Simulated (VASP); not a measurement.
# CrIr3 (Pm-3m) in VASP: single point with r2SCAN

Aim: the single point of CrIr3 with r2SCAN.

Everything below comes from runs of VASP 6.6.1. Logs are shortened: lines on timing, memory, paths and dates and some standing lists are left out, and cuts for length are marked.

### Step 1. The cell of the first run

It takes space group Pm-3m (No. 221, cubic). The conventional cell has a = 3.805 Å, b = 3.805 Å, c = 3.805 Å, α = 90.00°, β = 90.00°, γ = 90.00°. Cr (site symmetry m-3m) has 12 Ir at 2.69 Å within 3.5 Å. Within 3.5 Å of Ir (site symmetry 4/mmm) lie 4 Cr at 2.69 Å and 8 Ir at 2.69 Å.

### Step 2. Single point, r2SCAN, collinear spin, ferromagnetic start

POSCAR

```
CrIr3
1.0
    3.8053480177      0.0000000000      0.0000000000
    0.0000000000      3.8053480177      0.0000000000
    0.0000000000      0.0000000000      3.8053480177
Cr Ir
1 3
Direct
    0.0000000000      0.0000000000      0.0000000000
    0.0000000000      0.5000000000      0.5000000000
    0.5000000000      0.5000000000      0.0000000000
    0.5000000000      0.0000000000      0.5000000000
```

INCAR.step1

```
SYSTEM = CrIr3
PREC = Accurate
ENCUT = 520
ISMEAR = -1
SIGMA = 0.1
LREAL = .False.
LASPH = .True.
NELM = 150
ISPIN = 2
MAGMOM = 3 0 0 0
LMAXMIX = 4
NBANDS = 32
GGA = PE
ALGO = Normal
EDIFF = 1E-4
LWAVE = .True.
LCHARG = .False.
```

INCAR.step2

```
SYSTEM = CrIr3
PREC = Accurate
ENCUT = 520
EDIFF = 1E-6
ISMEAR = -1
SIGMA = 0.1
LREAL = .False.
LASPH = .True.
NELM = 150
ALGO = Normal
ISIF = 2
LWAVE = .False.
LCHARG = .True.
ISPIN = 2
MAGMOM = 3 0 0 0
LORBIT = 11
LMAXMIX = 4
METAGGA = R2SCAN
LMIXTAU = .True.
LELF = .True.
LVHAR = .True.
NBANDS = 32
ISTART = 1
```

KPOINTS

```
Automatic mesh
0
Gamma
  5 5 5
  0 0 0
```

Potentials or basis: VASP PAW PBE potentials, release 64 (Cr_pv, Ir).

Run with:

```sh
$ cat potpaw_PBE.64/Cr_pv/POTCAR potpaw_PBE.64/Ir/POTCAR > POTCAR
$ cp INCAR.step1 INCAR
$ mpirun -np 1 vasp_std > vasp.out
$ cp INCAR.step2 INCAR
$ mpirun -np 1 vasp_std > vasp.out
```

OUTCAR:

```text
SYSTEM = CrIr3
   PREC = Accurate
   ENCUT = 520
   EDIFF = 1E-6
   ISMEAR = -1
   LREAL = .False.
   LASPH = .True.
   NELM = 150
   ISIF = 2
   ISPIN = 2
   LORBIT = 11
   METAGGA = R2SCAN
   ISTART = 1

 ion  position               nearest neighbor table
   1  0.000  0.000  0.000-   2 2.69   3 2.69   4 2.69   2 2.69   4 2.69   2 2.69   3 2.69   2 2.69
                             3 2.69   4 2.69   4 2.69   3 2.69
   2  0.000  0.500  0.500-   1 2.69   3 2.69   4 2.69   1 2.69   3 2.69   1 2.69   4 2.69   1 2.69
                             3 2.69   4 2.69   3 2.69   4 2.69
   3  0.500  0.500  0.000-   1 2.69   2 2.69   4 2.69   2 2.69   4 2.69   1 2.69   4 2.69   4 2.69
                             1 2.69   2 2.69   2 2.69   1 2.69
   4  0.500  0.000  0.500-   1 2.69   2 2.69   3 2.69   1 2.69   3 2.69   2 2.69   3 2.69   3 2.69
                             1 2.69   2 2.69   1 2.69   2 2.69

  LATTYP: Found a simple cubic cell.
 ALAT       =     3.8053480177

  Lattice vectors:

 A1 = (   3.8053480177,   0.0000000000,   0.0000000000)
 A2 = (   0.0000000000,   3.8053480177,   0.0000000000)
 A3 = (   0.0000000000,   0.0000000000,   3.8053480177)

Analysis of symmetry for initial positions (statically):
=====================================================================
 Subroutine PRICEL returns:
 Original cell was already a primitive cell.

 Routine SETGRP: Setting up the symmetry group for a
 simple cubic supercell.

 Subroutine GETGRP returns: Found 48 space group operations
 (whereof 48 operations were pure point group operations)
 out of a pool of 48 trial point group operations.

The static configuration has the point symmetry O_h .

Analysis of symmetry for dynamics (positions and initial velocities):
=====================================================================
 Subroutine PRICEL returns:
 Original cell was already a primitive cell.

 Routine SETGRP: Setting up the symmetry group for a
 simple cubic supercell.

 Subroutine GETGRP returns: Found 48 space group operations
 (whereof 48 operations were pure point group operations)
 out of a pool of 48 trial point group operations.

The dynamic configuration has the point symmetry O_h .

Analysis of structural, dynamic, and magnetic symmetry:
=====================================================================
 Subroutine PRICEL returns:
 Original cell was already a primitive cell.

 Routine SETGRP: Setting up the symmetry group for a
 simple cubic supercell.

[... 118 lines left out ...]
   METAGGA = R2SCAN    functional components
   LHFCALC =     F    Hartree Fock is set to
   AEXX    =    0.0000 exact exchange contribution
   IVDW    =     0    specifies the selected vdW correction
   LEPSILON=     F    determine dielectric tensor
   LRPA    =     F    only Hartree local field effects (RPA)
 spin polarized calculation
  energy-cutoff  :      520.00
  volume of cell :       55.10
 maximum number of plane-waves:      1503
   NGX = 15   NGY = 15   NGZ = 15

 number of electron      38.9999964 magnetization       1.4994118

 Free energy of the ion-electron system (eV)
  ---------------------------------------------------
  ext. energy  EPLUGINS =         0.00000000
  ---------------------------------------------------
  free energy    TOTEN  =      -173.27807266 eV

  energy without entropy =     -173.21710341  energy(sigma->0) =     -173.24758804

 E-fermi :   9.8675     XC(G=0): -15.0682

 val. band max:        9.7857355949   @ k =   0.2000   0.2000   0.0000
 cond. band min:       9.8683452452   @ k =   0.4000   0.0000   0.0000
 fundamental gap:      0.0826096503
 Fermi energy:         9.8674610829

 spin component 1

 k-point     1 :       0.0000    0.0000    0.0000
  band No.  band energies     occupation
      1     -36.2769      1.00000
      2     -36.2769      1.00000
      3     -36.2769      1.00000
      4      -0.7866      1.00000
      5       2.2035      1.00000
      6       2.8328      1.00000
[... 329 lines left out ...]
     30      17.6364      0.00000
     31      18.7239      0.00000
 Fermi energy:         9.8674610829

 spin component 2

 k-point     1 :       0.0000    0.0000    0.0000
  band No.  band energies     occupation
      1     -33.0768      1.00000
      2     -33.0768      1.00000
      3     -33.0768      1.00000
      4      -0.8022      1.00000
      5       1.9750      1.00000
      6       3.0376      1.00000
[... 329 lines left out ...]
     30      17.8272      0.00000
     31      18.9900      0.00000
 [bands above 31 left out]

------------------------ aborting loop because EDIFF is reached ----------------------------------------

  FORCE on cell =-STRESS in cart. coord.  units (eV):
  Direction    XX          YY          ZZ          XY          YZ          ZX
  --------------------------------------------------------------------------------------
  -------------------------------------------------------------------------------------
  Total        0.6176085      0.6176085      0.6176085      0.0000000      0.0000000     -0.0000000
  in kB       17.9572865     17.9572865     17.9572865      0.0000000      0.0000000     -0.0000000
  external PRESSURE =      17.9572865 kB  Pullay stress =       0.0000000 kB

 VOLUME and BASIS-vectors are now :
 -----------------------------------------------------------------------------
  energy-cutoff  :      520.00
  volume of cell :       55.10
      direct lattice vectors                 reciprocal lattice vectors
     3.805348018  0.000000000  0.000000000     0.262788054  0.000000000  0.000000000
     0.000000000  3.805348018  0.000000000     0.000000000  0.262788054  0.000000000
     0.000000000  0.000000000  3.805348018     0.000000000  0.000000000  0.262788054

 POSITION                                       TOTAL-FORCE (eV/Angst)
 -----------------------------------------------------------------------------------
      0.00000      0.00000      0.00000         0.000000      0.000000      0.000000
      0.00000      1.90267      1.90267         0.000000      0.000000      0.000000
      1.90267      1.90267      0.00000         0.000000      0.000000      0.000000
      1.90267      0.00000      1.90267         0.000000      0.000000      0.000000
 -----------------------------------------------------------------------------------
    total drift:                               -0.000000      0.000000      0.000000

  FREE ENERGIE OF THE ION-ELECTRON SYSTEM (eV)
  ---------------------------------------------------
  free  energy   TOTEN  =      -173.2780726594 eV

  energy  without entropy=     -173.2171034148  energy(sigma->0) =     -173.24758804

 total charge

# of ion       s       p       d       tot
------------------------------------------
    1        0.529   6.326   4.078  10.934
    2        0.714   0.752   6.986   8.452
    3        0.714   0.752   6.986   8.452
    4        0.714   0.752   6.986   8.452
--------------------------------------------------
tot          2.671   8.583  25.036  36.290

 magnetization (x)

# of ion       s       p       d       tot
------------------------------------------
    1        0.056   0.043   2.344   2.442
    2       -0.019  -0.024  -0.293  -0.337
    3       -0.019  -0.024  -0.293  -0.337
    4       -0.019  -0.024  -0.293  -0.337
--------------------------------------------------
tot         -0.002  -0.031   1.463   1.431
```

OUTCAR.step1:

```text
SYSTEM = CrIr3
   PREC = Accurate
   ENCUT = 520
   ISMEAR = -1
   LREAL = .False.
   LASPH = .True.
[... 915 lines left out ...]
      0.00000      1.90267      1.90267         0.000000      0.000000      0.000000
      1.90267      1.90267      0.00000         0.000000      0.000000      0.000000
      1.90267      0.00000      1.90267         0.000000      0.000000      0.000000
 -----------------------------------------------------------------------------------
    total drift:                               -0.000000      0.000000      0.000000

  FREE ENERGIE OF THE ION-ELECTRON SYSTEM (eV)
  ---------------------------------------------------
  free  energy   TOTEN  =       -37.0870324038 eV

  energy  without entropy=      -37.0167450286  energy(sigma->0) =      -37.05188872
```

It took 1.7 min on 1 thread of Intel Xeon Platinum 8559C (Emerald Rapids), shared host; peak memory 0.21 GiB.

Results:

- Free energy: -173.2781 eV
- Pressure: 1.8 GPa
- Net moment: 1.50 μB per cell
- Site moments: Cr +2.44; Ir -0.34 μB
- Valence electrons inside the program's atomic spheres: Cr 10.93; Ir 8.45

Caveat: the PAW data sets were made with another functional, which shifts forces and pressure a little; spin-orbit coupling is left out, which moves the levels of the heavy elements.
